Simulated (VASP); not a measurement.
Set up this calculation in VASP 6.6.1, as the native input.

```yaml
Task: single point
Functional: PBE
Potentials_or_basis: VASP PAW PBE potentials, release 64 (Sn_d, F)
Cutoff: 520 eV
k_mesh: 4 × 4 × 4
Occupations: gaussian, width 0.1 eV
Spin: no spin polarisation
Dipole_correction: no
Further_INCAR_settings: ALGO = Normal; EDIFF = 1e-07; NBANDS = 45
```

The structure of SnF3 lies in POSCAR:

```
SnF3
1.0
    0.0000000000      4.3489761400      4.3489761400
    4.3489761400      0.0000000000      4.3489761400
    4.3489761400      4.3489761400      0.0000000000
Sn F
2 6
Direct
    0.5000000000      0.5000000000      0.5000000000
    0.0000000000      0.0000000000      0.0000000000
    0.7281905400      0.2718094600      0.7281905400
    0.2718094600      0.2718094600      0.7281905400
    0.2718094600      0.7281905400      0.2718094600
    0.2718094600      0.7281905400      0.7281905400
    0.7281905400      0.2718094600      0.2718094600
    0.7281905400      0.7281905400      0.2718094600
```

The cell comes from a database or a generator and needn't be the stable form of this composition.

The input as run:

INCAR

```
ALGO = Normal
EDIFF = 1E-7
ENCUT = 520
GGA = PE
ISIF = 2
ISMEAR = 0
LASPH = T
LCHARG = F
LREAL = F
LWAVE = F
NBANDS = 45
NELM = 80
PREC = Accurate
SIGMA = 0.1
```

KPOINTS

```
k-points
0
Gamma
  4 4 4
```

Potentials or basis: VASP PAW PBE potentials, release 64 (Sn_d, F).

Run with:

```console
$ cat potpaw_PBE.64/Sn_d/POTCAR potpaw_PBE.64/F/POTCAR > POTCAR
$ mpirun -np 1 vasp_std > vasp.out
```

It gave:

```json
{
  "Pressure": "2.7 GPa",
  "Largest force": "0.373 eV/Å",
  "Band gap on the k mesh": "2.84 eV, indirect (least direct gap 3.38 eV)"
}
```

Caveat: spin-orbit coupling is left out, which moves the levels of the heavy elements.

It took 59 s on 1 thread of Intel(R) Xeon(R) Platinum 8488C (Sapphire Rapids), with other jobs on the host, peak memory 0.32 GiB.
